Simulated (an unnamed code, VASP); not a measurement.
# IrO2 in two plane-wave programs

Wanted: the spread between two codes on one cell, functional and k mesh.

Main program and level: unnamed code; plane waves, with VASP 6.6.1 beside it; single point at PBEsol.

The database entry behind the starting cell is an old determination (1926), so it need not match the best structure at ambient conditions.

### 1. Starting point

The structure is tetragonal, space group P4_2/mnm (No. 136). Conventional cell: a = 4.499 Å, b = 4.499 Å, c = 3.146 Å, α = 90.00°, β = 90.00°, γ = 90.00°. Nearest to Ir lie 6 O at 1.98 Å. O has 3 Ir at 1.98 Å nearest. Farther neighbours and most contacts between anions are not listed.

### 2. VASP: single point, PBEsol

With cell and atoms fixed, the geometry can't cause a difference; cores, projectors, grids and the points listed under the comparison can.

Lines of VASP's logs that name or quote its potential files are left out.

INCAR reads:

```
SYSTEM = IrO2
PREC = Accurate
ENCUT = 520
EDIFF = 1E-05
NELM = 100
ISMEAR = 0
SIGMA = 0.05
LREAL = .FALSE.
ALGO = Normal
GGA = PS
NBANDS = 27
LASPH = .TRUE.
LORBIT = 11
LWAVE = .FALSE.
LCHARG = .FALSE.
KPAR = 8
```

POSCAR reads:

```
IrO2
1.0
    4.4990000000      0.0000000000      0.0000000000
    0.0000000000      4.4990000000      0.0000000000
    0.0000000000      0.0000000000      3.1460000000
Ir O
2 4
Direct
    0.5000000000      0.5000000000      0.5000000000
    0.0000000000      0.0000000000      0.0000000000
    0.8110000000      0.1890000000      0.5000000000
    0.6890000000      0.6890000000      0.0000000000
    0.1890000000      0.8110000000      0.5000000000
    0.3110000000      0.3110000000      0.0000000000
```

KPOINTS reads:

```
Automatic mesh
0
Gamma
6 6 8
0 0 0
```

Potentials, in the order of the species: Ir and O (PBE family, release 64).

Command:

```bash
> mpirun -np 8 vasp_std
```

Numbers of over 12 decimals in the logs are rounded to 6 here.

The log of the run:

```text
[banner, memory and clock lines left out]
running    8 mpi-ranks, on    1 nodes
 distrk:  each k-point on    1 cores,    8 groups
 distr:  one band on    1 cores,    1 groups

 POSCAR found type information on POSCAR IrO
 POSCAR found :  2 types and       6 ions
|                                                                             |
|           W    W    AA    RRRRR   N    N  II  N    N   GGGG   !!!           |
|           W    W   A  A   R    R  NN   N  II  NN   N  G    G  !!!           |
|           W    W  A    A  R    R  N N  N  II  N N  N  G       !!!           |
|           W WW W  AAAAAA  RRRRR   N  N N  II  N  N N  G  GGG   !            |
|           WW  WW  A    A  R   R   N   NN  II  N   NN  G    G                |
|           W    W  A    A  R    R  N    N  II  N    N   GGGG   !!!           |
|                                                                             |
|     For optimal performance we recommend to set                             |
|       NCORE = 2 up to number-of-cores-per-socket                            |
|     NCORE specifies how many cores store one orbital (NPAR=cpu/NCORE).      |
|     This setting can greatly improve the performance of VASP for DFT.       |
|     The default, NCORE=1 might be grossly inefficient on modern             |
|     multi-core architectures or massively parallel machines. Do your        |
|     Unfortunately you need to use the default for GW and RPA                |
|     calculations (for HF NCORE is supported but not extensively tested      |
|     yet).                                                                   |
|                                                                             |

|                                                                             |
|               ----> ADVICE to this user running VASP <----                  |
|                                                                             |
|     You enforced a specific xc type in the INCAR file but a different       |
|     [... a line on the potential file left out ...]
|     I HOPE YOU KNOW WHAT YOU ARE DOING!                                     |
|                                                                             |

 LDA part: xc-table for (Slater+PW92), standard interpolation
 POSCAR, INCAR and KPOINTS ok, starting setup
 FFT: planning ... GRIDC
 FFT: planning ... GRID_SOFT
 FFT: planning ... GRID
 WAVECAR not read
 entering main loop
       N       E                     dE             d eps       ncg     rms          rms(c)
DAV:   1     0.461495855205E+03    0.46150E+03   -0.21290E+04  2700   0.155E+03
DAV:   2     0.280790537557E+00   -0.46122E+03   -0.44439E+03  2742   0.445E+02
DAV:   3    -0.509362040913E+02   -0.51217E+02   -0.49410E+02  3587   0.152E+02
DAV:   4    -0.527771741980E+02   -0.18410E+01   -0.18276E+01  3190   0.288E+01
DAV:   5    -0.528218029983E+02   -0.44629E-01   -0.44596E-01  3571   0.445E+00    0.492E+01
DAV:   6    -0.462705876012E+02    0.65512E+01   -0.33259E+01  4024   0.563E+01    0.214E+01
DAV:   7    -0.456744261785E+02    0.59616E+00   -0.44990E+00  4043   0.269E+01    0.150E+01
DAV:   8    -0.455430012298E+02    0.13142E+00   -0.53282E-01  4142   0.862E+00    0.700E-01
DAV:   9    -0.455384481496E+02    0.45531E-02   -0.34437E-02  2879   0.133E+00    0.406E-01
DAV:  10    -0.455362908599E+02    0.21573E-02   -0.10235E-02  3475   0.107E+00    0.334E-01
DAV:  11    -0.455361375718E+02    0.15329E-03   -0.99088E-04  3740   0.261E-01    0.686E-02
DAV:  12    -0.455361313081E+02    0.62637E-05   -0.90471E-05  2991   0.763E-02
   1 F= -.45536131E+02 E0= -.45534349E+02  d E =-.356410E-02
```

Hardware: 8 MPI ranks of AMD EPYC 7R43 (Zen 3), shared host.

From OUTCAR (step 2):

```text
ion  position               nearest neighbor table
   1  0.500  0.500  0.500-   3 1.98   5 1.98   4 1.98   6 1.98   4 1.98   6 1.98
   2  0.000  0.000  0.000-   4 1.98   6 1.98   5 1.98   3 1.98   3 1.98   5 1.98
   3  0.811  0.189  0.500-   1 1.98   2 1.98   2 1.98
   4  0.689  0.689  0.000-   2 1.98   1 1.98   1 1.98
   5  0.189  0.811  0.500-   1 1.98   2 1.98   2 1.98
   6  0.311  0.311  0.000-   2 1.98   1 1.98   1 1.98

  LATTYP: Found a simple tetragonal cell.
 ALAT       =     4.4990000000
 C/A-ratio  =     0.6992665037

 Subroutine GETGRP returns: Found 16 space group operations
 (whereof  8 operations were pure point group operations)

The static configuration has the point symmetry D_2h.
 The point group associated with its full space group is D_4h.

 Found     50 irreducible k-points:

   k-points           NKPTS =     50   k-points in BZ     NKDIM =     50   number of bands    NBANDS=     27

   dimension x,y,z NGX =    36 NGY =   36 NGZ =   24
   dimension x,y,z NGXF=    72 NGYF=   72 NGZF=   48

   ENCUT  =  520.0 eV  38.22 Ry    6.18 a.u.   8.37  8.37  5.85*2*pi/ulx,y,z

   NELECT =      42.0000    total number of electrons

 k-points in reciprocal lattice and weights: Automatic mesh
   0.00000000  0.00000000  0.00000000       0.003
   0.16666667  0.00000000  0.00000000       0.014
   0.33333333  0.00000000  0.00000000       0.014
   0.50000000  0.00000000  0.00000000       0.007
   0.16666667  0.16666667  0.00000000       0.014
   0.33333333  0.16666667  0.00000000       0.028
   0.50000000  0.16666667  0.00000000       0.014
   0.33333333  0.33333333  0.00000000       0.014
   0.50000000  0.33333333  0.00000000       0.014
[...]
0.50000000  0.33333333  0.50000000       0.014
   0.50000000  0.50000000  0.50000000       0.003

 average (electrostatic) potential at core
       1 -53.2821       2 -53.2821       3 -70.5434       4 -70.5434       5 -70.5434
       6 -70.5434

 E-fermi :   6.1253

 k-point     1 :       0.0000    0.0000    0.0000
  band No.  band energies     occupation
    ...
     17       3.6495      2.00000
     18       3.6813      2.00000
     19       3.6813      2.00000
     20       3.9702      2.00000
     21       3.9804      2.00000
     22       6.8356      0.00000
     23       7.4147      0.00000
     24      10.2166      0.00000
     25      10.4887      0.00000
     26      10.4887      0.00000
    ...

 k-point     2 :       0.1667    0.0000    0.0000
  band No.  band energies     occupation
    ...
     17       3.8652      2.00000
     18       3.9183      2.00000
     19       4.1131      2.00000
     20       4.3212      2.00000
     21       4.3657      2.00000
     22       7.1630      0.00000
     23       7.3431      0.00000
     24      10.3354      0.00000
     25      10.3727      0.00000
     26      10.7008      0.00000
    ...

 k-point     3 :       0.3333    0.0000    0.0000
  band No.  band energies     occupation
    ...
     17       4.2881      2.00000
     18       4.4115      2.00000
     19       4.5759      2.00000
     20       4.6419      2.00000
     21       5.1006      2.00000
     22       6.6148      0.00000
     23       8.4488      0.00000
     24      10.0385      0.00000
     25      10.1084      0.00000
     26      10.8147      0.00000
    ...

  Total       -0.6169319     -0.6169319      2.3438886     -0.0000000      0.0000000      0.0000000
  in kB      -15.5223378    -15.5223378     58.9734913     -0.0000000      0.0000000      0.0000000
  external PRESSURE =       9.3096052 kB  Pullay stress =       0.0000000 kB

  energy-cutoff  :      520.00
  volume of cell :       63.68
      direct lattice vectors                 reciprocal lattice vectors
     4.499000000  0.000000000  0.000000000     0.222271616  0.000000000  0.000000000
     0.000000000  4.499000000  0.000000000     0.000000000  0.222271616  0.000000000
     0.000000000  0.000000000  3.146000000     0.000000000  0.000000000  0.317863954

 POSITION                                       TOTAL-FORCE (eV/Angst)
 -----------------------------------------------------------------------------------
      2.24950      2.24950      1.57300        -0.000000      0.000000      0.000000
      0.00000      0.00000      0.00000        -0.000000      0.000000      0.000000
      3.64869      0.85031      1.57300        -0.405190      0.405190      0.000000
      3.09981      3.09981      0.00000         0.405190      0.405190      0.000000
      0.85031      3.64869      1.57300         0.405190     -0.405190      0.000000
      1.39919      1.39919      0.00000        -0.405190     -0.405190      0.000000
 -----------------------------------------------------------------------------------
    total drift:                                0.000000      0.000000     -0.000000

  FREE ENERGIE OF THE ION-ELECTRON SYSTEM (eV)
  ---------------------------------------------------
  free  energy   TOTEN  =       -45.5361313081 eV

  energy  without entropy=      -45.5325672104  energy(sigma->0) =      -45.53434926

 total charge
# of ion       s       p       d       tot
------------------------------------------
    1        0.632   0.848   6.903   8.383
    2        0.632   0.848   6.903   8.383
    3        1.548   3.444   0.000   4.992
    4        1.548   3.444   0.000   4.992
    5        1.548   3.444   0.000   4.992
    6        1.548   3.444   0.000   4.992
--------------------------------------------------
tot          7.456  15.472  13.807  36.734

[... 3 further parts left out ...]
```

This run has no spin polarisation, so a moment on Ir, if there is one, isn't seen.

### 3. The unnamed code: single point, PBEsol

The unnamed code runs on its default PAW (the set named soft_2) files.

The same cell, functional, mesh and smearing now go to the unnamed code, which takes its cutoff from its data sets.

input.yaml reads:

```yaml
crystal:
  lattice:
    - [4.499, 0.0, 0.0]
    - [0.0, 4.499, 0.0]
    - [0.0, 0.0, 3.146]
  atoms:
    - { symbol: Ir, position: [0.5, 0.5, 0.5] }
    - { symbol: Ir, position: [0.0, 0.0, 0.0] }
    - { symbol: O, position: [0.811, 0.189, 0.5] }
    - { symbol: O, position: [0.689, 0.689, 0.0] }
    - { symbol: O, position: [0.189, 0.811, 0.5] }
    - { symbol: O, position: [0.311, 0.311, 0.0] }
hamiltonian:
  xc: pbesol
  pseudopotentials: { kind: paw }
kpoints:
  mp_grid: { grid: [6, 6, 8] }
scf:
  occupations: { method: gaussian, width: 0.05 }
  n_extra_bands: 5
output:
  forces: true
  stress: true
  eigenvalues: true
  write_density: true
  write_potential: true
  elf: true
  volumetric_format: npy
```

Command:

```bash
> dft run input.yaml --threads 4 --pin off --max-ram 9216MiB --backend cpu --events-out ev --progress --plain --runs-dir out
```

The log of the run:

```text
scf.n_extra_bands = 5 over 29 filled bands (N_el = 58.0): the run solves 34 bands
Engine: dft, aarch64-unknown-linux-gnu
Pseudopotentials: kind: paw
Pseudopotential: Ir, paw, valence charge 17, recommended cutoff 420 eV (normal), Ir.paw
Pseudopotential: O, paw, valence charge 6, recommended cutoff 420 eV (normal), O.paw
Functional definition: PBEsol
  exchange = pbesol_x
  correlation = pbesol_c
Crystal: 6 atoms, lattice volume = 63.678 Å³
Basis set: ecut = 420 eV, 1243 PW (Γ), exchange–correlation on 64×64×48 points (8 copies of the dense FFT grid, shifted against one another)
Bands: 34, of which v1, the nominal top of the filled ones, is band 29 counted from 1 (28 counted from 0)
Symmetry: 16 space group operations
Space group: P42/mnm (ITA 136), of the structure as read, at distance tolerance 4.0e-5 Å
k-points: 50 of 288
Non-local potential: Ir, projectors of the file, l = 0: 3, l = 1: 2, l = 2: 2, l = 3: 1
Non-local potential: O, projectors of the file, l = 0: 2, l = 1: 2, l = 2: 1
PAW form: soft (Blöchl's): semilocal exchange-correlation on the pseudo side does not see the compensation charge
PAW frozen core: Ir, regenerated for the run's functional, and the local potential with it (the file was generated under x = pbe(κ = 0.804, μ = 0.219515), c = pbe(β = 0.066725))
PAW frozen core: O, regenerated for the run's functional, and the local potential with it (the file was generated under x = pbe(κ = 0.804, μ = 0.219515), c = pbe(β = 0.066725))
PAW one-centre angular grid: Ir, 590 points (default); XC on 64 Gauss nodes
PAW one-centre angular grid: O, 110 points (default); XC on 64 Gauss nodes
Initial density: superposition of atomic densities (neutral atoms: chi_scale 0, normalization atom), corrected by the library's trained network
Initial wavefunctions: pseudopotential atomic-orbital guess
Functional: x = pbesol(κ = 0.804, μ = 0.123457), c = pbesol(β = 0.046)
SCF iter   1: F=—  HF=-25836.538510 eV  |F-HF|=—  |Δ(HF+E_count)|=         —  Δρ=1.99e-2  dr2=1.98e-1  ethr=1.77e-3  ⟨swp⟩=5.7  Hψ=6407  notcnv=0
preconditioner: auto → LDOS  [insulator: Δε(μ)=0.073 eV  Ē_g=10.249 eV  σ=0.050 eV  W_gap=0.55  n_scr=18 (ndim 8)  ℏωp=30.2 eV  f_vac=0.033  D(μ)=2.58/eV (n_scr^D=18)  ε∞_Penn≈9.7  β→1.0]
SCF iter   2: F=—  HF=-25836.503228 eV  |F-HF|=—  |Δ(HF+E_count)|=   3.53e-2  Δρ=1.20e-2  dr2=3.41e-2  ethr=3.41e-4  ⟨swp⟩=2.0  Hψ=3336  notcnv=0  defer=37
SCF iter   3: F=—  HF=-25836.493901 eV  |F-HF|=—  |Δ(HF+E_count)|=   9.33e-3  Δρ=3.58e-3  dr2=6.64e-3  ethr=5.89e-5  ⟨swp⟩=2.0  Hψ=2925  notcnv=0  defer=37
SCF iter   4: F=—  HF=-25836.492695 eV  |F-HF|=—  |Δ(HF+E_count)|=   1.21e-3  Δρ=9.42e-4  dr2=4.37e-4  ethr=1.14e-5  ⟨swp⟩=2.4  Hψ=2630  notcnv=0  defer=37
SCF iter   5: F=—  HF=-25836.492577 eV  |F-HF|=—  |Δ(HF+E_count)|=   1.17e-4  Δρ=1.49e-4  dr2=8.84e-6  ethr=7.54e-7  ⟨swp⟩=2.0  Hψ=2497  notcnv=0  defer=37
SCF iter   6: F=—  HF=-25836.492482 eV  |F-HF|=—  |Δ(HF+E_count)|=   9.50e-5  Δρ=2.27e-5  dr2=1.19e-7  ethr=1.52e-8  ⟨swp⟩=2.2  Hψ=2745  notcnv=0  defer=37
SCF iter   7: F=-25836.492483 eV  HF=-25836.492483 eV  |F-HF|=2.07e-9  |Δ(HF+E_count)|=   1.37e-7  Δρ=4.20e-6  dr2=7.32e-9  ethr=1.72e-10  ⟨swp⟩=10.1  Hψ=10792  notcnv=0
SCF 1 converged in 7 iterations: F = -25836.492483 eV  dr2 = 7.32e-9
  greatest PAW one-centre occupation: 1.000 electrons in one spin orbital (limit 2), on the Ir atom at site 1 (counted from 0), in its partial waves of l = 0
SCF converged after 7 iterations
Free energy (F): -25836.492483 eV
Harris-Foulkes:  -25836.492483 eV  (|F-HF|=2.07e-9)
Internal energy: -25836.488844 eV  (E = F + TS)
E sigma→0 (E₀):  -25836.490663 eV
Entropy (-TS):   -0.003639 eV (-0.607 meV/atom)
Fermi energy:    14.445159 eV
--- Per-component energies (eV) ---
  E_band       = -461.133538
  E_kinetic    = 1939.007115
  E_local      = -4456.144196  (includes V_loc(G=0)·N_el)
  E_nonlocal   = 346.565321
  E_hartree    = 1642.494379
  E_xc         = -818.190765
  E_vxc        = -965.283760  (∫ρ·V_xc dr)
  E_paw        = -18786.105410  (= ΣΔE_a)
  E_vpaw       = -610.272593  (= ΣTr[D̂ρ^β])
  E_aug_tail   = 0.010047  (compensation charges beyond the density's cutoff)
  E_ewald      = -5704.797054
  E_core_change = 0.671721  (= ΣΔE_core)
  E_smearing   = -0.003639  (= −TS)
  E_closure    = 0.000000  (closes the sum)
  Σ components = -25836.492483   (vs F -25836.492483, Δ=0.00e0)
--- Forces (eV/Å), atoms counted from 1 ---
  atom   1  Ir     0.00000000     0.00000000     0.00000000
  atom   2  Ir     0.00000000    -0.00000000     0.00000000
  atom   3  O     -0.37582094     0.37582094     0.00000000
  atom   4  O      0.37582094     0.37582094     0.00000000
  atom   5  O      0.37582094    -0.37582094     0.00000000
  atom   6  O     -0.37582094    -0.37582094     0.00000000
  max |Σ_I F_I| component: 1.11e-16 eV/Å
--- Stress (GPa, compression-positive) ---
       -3.956664       0.000000       0.000000
        0.000000      -3.956664       0.000000
        0.000000       0.000000       2.059573
  P = ⅓ Tr σ = -1.9513 GPa (-19.513 kbar)
--- Band table (eV; the first three rows and the last of 50) ---
  k-point 0: bands = [... 25 lower, 12.0252, 12.0252, 12.2796, 12.3193, 15.2077, 15.7436, 18.5241, 18.8442, ... 1 higher]
  k-point 1: bands = [... 25 lower, 12.4091, 12.4634, 12.8578, 12.8578, 15.5735, 15.5791, 18.4028, 18.4028, ... 1 higher]
  k-point 2: bands = [... 25 lower, 12.5201, 12.8488, 13.8002, 13.8002, 15.1026, 16.3362, 17.6406, 17.6406, ... 1 higher]
  k-point 49: bands = [... 25 lower, 12.6346, 13.1357, 13.1357, 14.0586, 14.0586, 16.8537, 16.8537, 17.5773, ... 1 higher]
```

Run time: 2.7 s. Hardware: 4 threads of Arm Neoverse V1, shared host; peak memory 0.4 GiB.

The column dr2 measures how far the density is from self-consistency, as an energy; F and HF (Harris–Foulkes) agree once it is small.

The run ends at a pressure of -1.95 GPa, with forces up to 0.53 eV/Å.

### 4. Side by side

Known differences besides the potentials themselves: the data sets hold 58 valence electrons in the unnamed code (default PAW (the set named soft_2) files) and 42 in VASP; the cutoff is 420 eV in the unnamed code and 520 eV in VASP; the unnamed code makes its cores anew for this functional, VASP keeps those of its PBE data sets. Total energies have different zeros and are not compared.

Compared:

```tsv
quantity	unnamed code	VASP	difference
pressure (GPa)	-1.95	0.93	-2.88
pressure without the unnamed code's Pulay correction (GPa)	-2.77	0.93	-3.70
```

Forces (eV/Å; atoms numbered as in POSCAR):

```tsv
atom	unnamed code x, y, z	VASP x, y, z
Ir1	0.000, 0.000, 0.000	0.000, 0.000, 0.000
Ir2	0.000, 0.000, 0.000	0.000, 0.000, 0.000
O3	-0.376, 0.376, 0.000	-0.405, 0.405, 0.000
O4	0.376, 0.376, 0.000	0.405, 0.405, 0.000
O5	0.376, -0.376, 0.000	0.405, -0.405, 0.000
O6	-0.376, -0.376, 0.000	-0.405, -0.405, 0.000
```

The forces differ by 20 meV/Å r.m.s., which is 7.2 % of the r.m.s. force of 0.27 eV/Å (both taken over all components). The unnamed code's pressure holds a Pulay correction of 0.82 GPa; VASP's holds none.

### 5. Other set-ups

Further runs change the set-up of one program: the unnamed code's method, potentials or start, or VASP's data sets, cutoff or form of LDA. The table gives the unnamed code less VASP for each quantity, since a change that brings one quantity closer may part another.

```tsv
run	r.m.s. force difference (meV/Å)	pressure (GPa)	pressure without the unnamed code's Pulay correction (GPa)
as above	20	-2.9	-3.7
cores kept as stored	19	-2.8	-3.6
The unnamed code's larger PAW set (cutoff 900 eV)	17	-2.7	-2.8
norm-conserving potentials (cutoff 1143 eV)	23	-3.8	-3.9
```

Wall times of the further runs, in the table's order: the unnamed code 2.1 s, the unnamed code 9.2 s and the unnamed code 6.2 s, on 4 threads of Arm Neoverse V1, shared host.

### 6. Outcome

| Item | Value |
| --- | --- |
| r.m.s. force difference (single point, PBEsol) | 7.2 % of the r.m.s. force |
| difference in pressure (single point, PBEsol) | -2.9 GPa |

The difference in pressure is -2.9 GPa (single point, PBEsol), beyond the 1 GPa picked in this series as the mark of a large difference. By the marks of this series, far apart in the single point, PBEsol pair: the r.m.s. force difference, 7.2 % of the r.m.s. force and the difference in pressure, -2.9 GPa. Single point, PBEsol, norm-conserving potentials (cutoff 1143 eV): the difference in pressure goes from -2.9 to -3.8 GPa. 1 further run of this series is not shown here. Such differences can come from data sets, numerical settings and the points named under the comparisons, not from the functional's error against experiment.

[Lines on the potential files, build, host, timing and source positions are cut from VASP's logs without a mark.]

[Logs are printed without paths, hosts, clocks, repeated set-up lines and the standing remarks that a program may print on its own settings, such as how far it seeks lower states.]

[Hosts, paths, dates, database ids (printed as entryN), source tags and the programs' standing remarks are cut or masked in the printed files.]
